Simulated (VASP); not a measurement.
# Lattice of NiS (Millerite) across functionals

Aim: relax NiS (Millerite) at several levels and hold each cell against experiment. The levels: PBEsol, LDA, PBE and r2SCAN. The start is a cell from a database of measured crystal structures.

Method: PBEsol, spin-polarised from a ferromagnetic start; plane waves and PAW (Ni, S), in the first sound run; inputs show where later runs differ, in VASP 6.6.1.

**What experiment says.**

“Electronic structure of Millerite NiS” (2002, arxiv:cond-mat/0207262) quotes from earlier work for NiS, millerite (bulk crystal): lattice constant a (a, hexagonal setting) 9.589 Å [Literature crystal structure quoted from ref. 5; measurement temperature not stated]; lattice constant c (c, hexagonal setting) 3.165 Å [Literature crystal structure quoted from ref. 5; measurement temperature not stated].

Report form: the programs' logs are mostly left out.

## 1. The starting structure

Before any relaxation, the start is as follows. The structure is trigonal, space group R3m (No. 160). Conventional cell: a = 9.619 Å, b = 9.619 Å, c = 3.150 Å, α = 90.00°, β = 90.00°, γ = 120.00°. Nearest to Ni lie 5 S at 2.26 to 2.38 Å. Nearest to S lie 5 Ni at 2.26 to 2.38 Å. Farther neighbours and most contacts between anions are not listed.

Coordinates:

```xyz
6
Lattice="0.0000 0.0000 3.1499 0.0000 -5.5535 1.0500 4.8095 2.7768 1.0500" Properties=species:S:1:pos:R:3 pbc="T T T"
Ni    3.5425   -2.0453    2.3771
Ni    0.0000   -1.4630    0.2772
Ni    1.2670    0.7315    0.2772
S     1.6218   -0.9363    1.9416
S     0.0000   -3.6809    2.9916
S     3.1877    1.8404    2.9916
```

## 2. Relaxation with PBEsol

The start need not lie at this functional's minimum. ISIF = 3 frees volume, shape and positions, and EDIFFG sets the threshold on forces and stress at which the search stops. PBEsol restores the gradient expansion of exchange and is tuned for the cells of solids.

INCAR reads:

```
SYSTEM = NiS
PREC = Accurate
ENCUT = 520
EDIFF = 1E-06
NELM = 100
ISMEAR = -1
SIGMA = 0.05
LREAL = .FALSE.
ALGO = Normal
GGA = PS
NBANDS = 35
ISPIN = 2
MAGMOM = 1 1 1 0 0 0
LASPH = .TRUE.
LMAXMIX = 4
LORBIT = 11
LWAVE = .FALSE.
LCHARG = .FALSE.
KPAR = 2
IBRION = 2
NSW = 60
ISIF = 3
EDIFFG = -0.01
```

POSCAR reads:

```
NiS
1.0
    0.0000000000      0.0000000001      3.1499000001
    0.0000000000     -5.5535322393      1.0499666667
    4.8095000000      2.7767661197      1.0499666667
Ni S
3 3
Direct
    0.2636200000      0.7365700000      0.7365700000
    0.0001900000      0.2634300000      0.0000000000
    0.0001900000      0.0000000000      0.2634300000
    0.3916000000      0.3372000000      0.3372000000
    0.7288000000      0.6628000000      0.0000000000
    0.7288000000      0.0000000000      0.6628000000
```

KPOINTS reads:

```
Automatic mesh
0
Gamma
9 9 9
0 0 0
```

PAW data sets: Ni and S (PBE family, release 64).

Command:

```console
mpirun -np 2 vasp_std
```

It took 16 min on 2 MPI ranks of AMD EPYC 9R45, shared host; peak memory 0.9 GiB; 31 min of CPU time.

The moments of the start collapse, so the state is non-magnetic; other starts or orders were not tried. The PAW data sets were made with PBE, which is usual practice but a small mismatch for other functionals. The run keeps the 6 symmetry operations of its start, so it cannot find a distortion of lower symmetry.

Step by step:

| step | energy less that of the first step (eV) | largest force (eV/Å) | pressure (GPa) | volume (Å³) |
| --- | --- | --- | --- | --- |
| 1 | 0.0000 | 0.1790 | -7.71 | 84.13 |
| 2 | -0.0400 | 0.5040 | 7.38 | 76.18 |
| 3 | -0.1176 | 0.2282 | -0.14 | 79.58 |
| 4 | -0.1176 | 0.2342 | -0.12 | 79.50 |
| 5 | -0.1253 | 0.0498 | 0.19 | 79.16 |
| 6 | -0.1255 | 0.0335 | 0.15 | 79.08 |
| 7 | -0.1258 | 0.0128 | 0.01 | 79.21 |
| 8 | -0.1258 | 0.0105 | -0.04 | 79.24 |
| 9 | -0.1258 | 0.0107 | -0.10 | 79.24 |
| 10 | -0.1258 | 0.0119 | -0.12 | 79.22 |
| 11 | -0.1258 | 0.0125 | -0.07 | 79.22 |
| 12 | -0.1258 | 0.0113 | -0.30 | 79.22 |
| 13 | -0.1256 | 0.0112 | 0.40 | 79.00 |
| 14 | -0.1258 | 0.0078 | 0.05 | 79.16 |

```csv
"conventional cell, symmetrised",before,after,change
a (Å),9.619,9.417,-2.1 %
b (Å),9.619,9.417,-2.1 %
c (Å),3.150,3.093,-1.8 %
volume (Å³/atom),14.02,13.19,-5.9 %
```

The atoms that moved most (Å, as changes of fractional coordinates times the final cell):

```csv
atom,dx,dy,dz,length
Ni3,0.005,0.003,0.011,0.012
Ni2,0.000,-0.006,0.011,0.012
Ni1,-0.005,0.003,0.011,0.012
S4,0.000,0.000,-0.011,0.011
S6,0.000,0.000,-0.011,0.011
S5,0.000,0.000,-0.011,0.011
```

The relaxed structure:

```xyz
6
Lattice="0.0000 0.0000 3.0926 0.0000 -5.4366 1.0309 4.7083 2.7183 1.0309" Properties=species:S:1:pos:R:3 pbc="T T T"
Ni    3.4629   -1.9993    2.3444
Ni    0.0000   -1.4380    0.2827
Ni    1.2454    0.7190    0.2827
S     1.5874   -0.9165    1.8958
S     0.0000   -3.6036    2.9266
S     3.1208    1.8018    2.9266
```

This step gave:

```yaml
electrons: 48
bands: 35
irreducible_k_points: 85
symmetry_operations: 6
free_energy_toten: -34.36 eV
energy_at_zero_smearing: -34.35 eV
fermi_energy: 8.751 eV
pressure: 0.05423 GPa
metallic: yes
scf_cycles_over_all_ionic_steps: 100
```

The spin moment in the PAW sphere vanishes on all atoms.

It ends with a largest force of 0.008 eV/Å and a pressure of 0.05 GPa. The volume lies -5.9 % from that of the database's start, which holds the thermal and zero-point expansion of its experiment. The conventional cell has a = 9.417 and c = 3.093 Å.

## 3. Relaxation with LDA

This step: LDA, spin-polarised from a ferromagnetic start; plane waves and PAW (Ni, S) (VASP 6.6.1).

LDA, the lowest rung, knows the local density alone.

INCAR: that of step 2 with these lines changed.

```diff
@@ -9,3 +9,3 @@
 ALGO = Normal
-GGA = PS
+GGA = CA
 NBANDS = 35
```

POSCAR is that of step 2.

KPOINTS is that of step 2.

Command:

```console
mpirun -np 2 vasp_std
```

Elapsed: 13 min, on 2 MPI ranks; peak memory 0.81 GiB.

The PAW data sets were made with PBE, though LDA sets exist; this is a small mismatch. After so large a change of volume the plane waves of the start cell no longer fit, so the final stress carries a basis-set error.

Step by step:

```csv
step,energy less that of the first step (eV),largest force (eV/Å),pressure (GPa),volume (Å³)
1,0.0000,0.2423,-11.19,84.13
2,-0.0407,0.8244,13.74,72.77
3,-0.2425,0.2887,-0.22,77.80
4,-0.2553,0.0518,-0.03,77.35
5,-0.2556,0.0440,0.05,77.28
6,-0.2556,0.0429,0.06,77.29
7,-0.2559,0.0105,-0.02,77.34
8,-0.2559,0.0055,-0.13,77.35
9,-0.2559,0.0040,-0.08,77.35
```

```csv
"conventional cell, symmetrised",before,after,change
a (Å),9.619,9.337,-2.9 %
b (Å),9.619,9.337,-2.9 %
c (Å),3.150,3.074,-2.4 %
volume (Å³/atom),14.02,12.89,-8.1 %
```

The atoms that moved most (Å, as changes of fractional coordinates times the final cell):

```csv
atom,dx,dy,dz,length
Ni2,0.000,-0.005,0.011,0.012
Ni3,0.004,0.002,0.011,0.012
Ni1,-0.004,0.002,0.011,0.012
S5,0.000,0.001,-0.011,0.011
S6,-0.001,-0.001,-0.011,0.011
S4,0.001,-0.001,-0.011,0.011
```

Final coordinates:

```cif
data_structure
_symmetry_space_group_name_H-M 'P 1'
_symmetry_Int_Tables_number 1
_cell_length_a 3.0737
_cell_length_b 5.4870
_cell_length_c 5.4870
_cell_angle_alpha 116.596
_cell_angle_beta 79.238
_cell_angle_gamma 79.238
_cell_volume 77.35
loop_
_atom_site_label
_atom_site_type_symbol
_atom_site_fract_x
_atom_site_fract_y
_atom_site_fract_z
_atom_site_occupancy
Ni1 Ni 0.26781 0.73566 0.73566 1
Ni2 Ni 0.00347 0.26434 0.00000 1
Ni3 Ni 0.00347 0.00000 0.26434 1
S4 S 0.38788 0.33740 0.33740 1
S5 S 0.72528 0.66260 0.00000 1
S6 S 0.72528 0.00000 0.66260 1
```

This step gave:

| Quantity | Value |
| --- | --- |
| free energy (TOTEN) | -36.90 eV |
| energy at zero smearing | -36.89 eV |
| Fermi energy | 8.926 eV |
| pressure | -0.07950 GPa |
| SCF cycles over all ionic steps | 70 |

It ends at 12.89 Å³/atom, -8.1 % from the start, with -0.08 GPa left. The conventional cell has a = 9.337 and c = 3.074 Å.

## 4. Relaxation with PBE

This step: PBE, spin-polarised from a ferromagnetic start; plane waves and PAW (Ni, S) (VASP 6.6.1).

PBE, the usual starting point, adds the gradient of the density.

INCAR: that of step 3 with these lines changed.

```diff
@@ -9,3 +9,3 @@
 ALGO = Normal
-GGA = CA
+GGA = PE
 NBANDS = 35
```

POSCAR is that of step 3.

KPOINTS is that of step 3.

Command:

```console
mpirun -np 2 vasp_std
```

Run time: 13 min. Hardware: 2 MPI ranks; peak memory 0.89 GiB; 24 min of CPU time.

The steps of the relaxation:

```
step  energy less that of the first step (eV)  largest force (eV/Å)  pressure (GPa)  volume (Å³)
   1                                   0.0000                0.1106           -1.25        84.13
   2                                  -0.0037                0.0892            0.87        82.81
   3                                  -0.0045                0.0816            0.20        83.20
   4                                  -0.0056                0.0207            0.06        83.20
   5                                  -0.0057                0.0091           -0.25        83.20
   6                                  -0.0053                0.0172            0.31        82.94
   7                                  -0.0056                0.0103            0.26        83.10
   8                                  -0.0057                0.0089            0.23        83.15
   9                                  -0.0057                0.0086            0.07        83.18
```

| conventional cell, symmetrised | before | after | change |
| --- | --- | --- | --- |
| a (Å) | 9.619 | 9.580 | -0.4 % |
| b (Å) | 9.619 | 9.580 | -0.4 % |
| c (Å) | 3.150 | 3.139 | -0.3 % |
| volume (Å³/atom) | 14.02 | 13.86 | -1.1 % |

Final coordinates:

```
Ni S
1.0
     0.00000    0.00000    3.13937
     0.00000   -5.53112    1.04646
     4.79009    2.76556    1.04646
Ni S
3 3
Direct
  0.26631 0.73579 0.73579
  0.00210 0.26421 0.00000
  0.00210 0.00000 0.26421
  0.39006 0.33625 0.33625
  0.72632 0.66375 0.00000
  0.72632 0.00000 0.66375
```

It ends at 13.86 Å³/atom, -1.1 % from the start, with 0.07 GPa left. The conventional cell has a = 9.580 and c = 3.139 Å. Against its usual tendency, PBE gives a cell smaller than the listed one.

## 5. Relaxation with r2SCAN

This step: r2SCAN, spin-polarised from a ferromagnetic start; plane waves and PAW (Ni, S) (VASP 6.6.1).

r2SCAN adds the kinetic-energy density, costs more than a GGA and is run with LASPH.

INCAR: that of step 4 with these lines changed.

```diff
@@ -9,3 +9,4 @@
 ALGO = Normal
-GGA = PE
+METAGGA = R2SCAN
+LASPH = .TRUE.
 NBANDS = 35
@@ -13,3 +14,2 @@
 MAGMOM = 1 1 1 0 0 0
-LASPH = .TRUE.
 LMAXMIX = 4
```

POSCAR is that of step 4.

KPOINTS is that of step 4.

Command:

```console
mpirun -np 2 vasp_std
```

It took 52 min on 2 MPI ranks; peak memory 0.94 GiB; 1.6 h of CPU time.

Step by step:

| step | energy less that of the first step (eV) | largest force (eV/Å) | pressure (GPa) | volume (Å³) |
| --- | --- | --- | --- | --- |
| 1 | 0.0000 | 0.2090 | -4.07 | 84.13 |
| 2 | -0.0132 | 0.2469 | 3.56 | 79.87 |
| 3 | -0.0344 | 0.1089 | -0.04 | 81.70 |
| 4 | -0.0344 | 0.1115 | 0.05 | 81.65 |
| 5 | -0.0367 | 0.0373 | 0.12 | 81.54 |
| 6 | -0.0369 | 0.0139 | 0.09 | 81.49 |
| 7 | -0.0369 | 0.0130 | 0.12 | 81.49 |
| 8 | -0.0370 | 0.0094 | -0.09 | 81.61 |

| conventional cell, symmetrised | before | after | change |
| --- | --- | --- | --- |
| a (Å) | 9.619 | 9.510 | -1.1 % |
| b (Å) | 9.619 | 9.510 | -1.1 % |
| c (Å) | 3.150 | 3.126 | -0.8 % |
| volume (Å³/atom) | 14.02 | 13.60 | -3.0 % |

The atoms that moved most (Å, as changes of fractional coordinates times the final cell):

| atom | dx | dy | dz | length |
| --- | --- | --- | --- | --- |
| S4 | -0.006 | 0.003 | -0.008 | 0.010 |
| S6 | 0.006 | 0.003 | -0.008 | 0.010 |
| S5 | 0.000 | -0.007 | -0.008 | 0.010 |
| Ni1 | 0.002 | -0.001 | 0.008 | 0.008 |
| Ni3 | -0.002 | -0.001 | 0.008 | 0.008 |
| Ni2 | 0.000 | 0.002 | 0.008 | 0.008 |

Final coordinates:

```xyz
6
Lattice="0.0000 0.0000 3.1257 0.0000 -5.4907 1.0419 4.7551 2.7454 1.0419" Properties=species:S:1:pos:R:3 pbc="T T T"
Ni    3.5043   -2.0232    2.3666
Ni    0.0000   -1.4443    0.2828
Ni    1.2508    0.7222    0.2828
S     1.5974   -0.9223    1.9189
S     0.0000   -3.6462    2.9608
S     3.1577    1.8231    2.9608
```

It ends at 13.60 Å³/atom, -3.0 % from the start, with -0.09 GPa left. The conventional cell has a = 9.510 and c = 3.126 Å.

## 6. The cells as a table

This step: relaxed cells at several levels; plane waves and PAW (VASP 6.6.1).

Derived from the runs above.

Lengths are those of the conventional cell; cost is the wall time of each run, as given at its step, times its ranks, without the set-up around it. Results by level, by row:

```csv
level,volume (Å³/atom),change from the start (%),a (Å),c (Å),largest site moment (μB),cost (core minutes)
PBEsol,13.19,-5.9,9.417,3.093,0,31.3
LDA,12.89,-8.1,9.337,3.074,0,25.6
PBE,13.86,-1.1,9.58,3.139,0,25.9
r2SCAN,13.6,-3,9.51,3.126,0,104
```

## 7. Results

| Quantity | Value |
| --- | --- |
| volume, PBEsol | 13.19 Å³/atom |
| volume, LDA | 12.89 Å³/atom |
| volume, PBE | 13.86 Å³/atom |
| volume, r2SCAN | 13.60 Å³/atom |

**Reading.** For NiS (Millerite) the levels give volumes between 12.89 Å³/atom (LDA) and 13.86 Å³/atom (PBE), a spread of 7.5 %, while the cost of the finished runs spans a factor of 4.1. Within 1 % of experiment on every length: PBE. The nearest, PBE, is among the cheap ones. Thermal and zero-point expansion, often some tenths of a per cent in length, bear on this order: with the measured lengths lowered by an assumed 0.4 % the nearest is still PBE. The costs hold the number of ionic steps as well as the price of the functional. All runs lost the moments they were started with, so they describe a non-magnetic state; an order that doesn't fit this cell would change the volume. Within 0.02 Å all end in space group R3m; the runs can't lower the symmetry of the start. Only the typed magnetic starts were tried, so the magnetic ground state may differ and with it the other results. Each is a single relaxation on the plane waves of the start cell, so larger changes of volume carry a basis-set error that was not tested here.

Computed beside measured:

```
              quantity  measured          PBEsol             LDA             PBE          r2SCAN
lattice constant a (Å)     9.589  9.417 (-1.8 %)  9.337 (-2.6 %)  9.580 (-0.1 %)  9.510 (-0.8 %)
lattice constant c (Å)     3.165  3.093 (-2.3 %)  3.074 (-2.9 %)  3.139 (-0.8 %)  3.126 (-1.2 %)
```

Measured values from arxiv:cond-mat/0207262 (2002).

**Verdict.** For the lattice constant a, of the levels listed nearest comes PBE (-0.1 %) and farthest LDA (-2.6 %). For the lattice constant c, of the levels listed nearest comes PBE (-0.8 %) and farthest LDA (-2.9 %). The magnetic state of these runs (no moments) need not be that of the sample, so the match is not graded. Zero-point motion and thermal expansion are not in the computed lattice constants.

[Lines on the potential files, build, host, timing and source positions are cut from VASP's logs without a mark.]

[Logs are printed without paths, hosts, clocks, repeated set-up lines and the standing remarks that a program may print on its own settings, such as how far it seeks lower states.]

[Hosts, paths, dates, database ids (printed as entryN), source tags and the programs' standing remarks are cut or masked in the printed files.]

[A measured line is paired with the nearest computed mode of its activity, which favours agreement.]

[In band tables of VASP the shares of atoms and orbitals are scaled to a sum of 1 inside the atoms' spheres.]
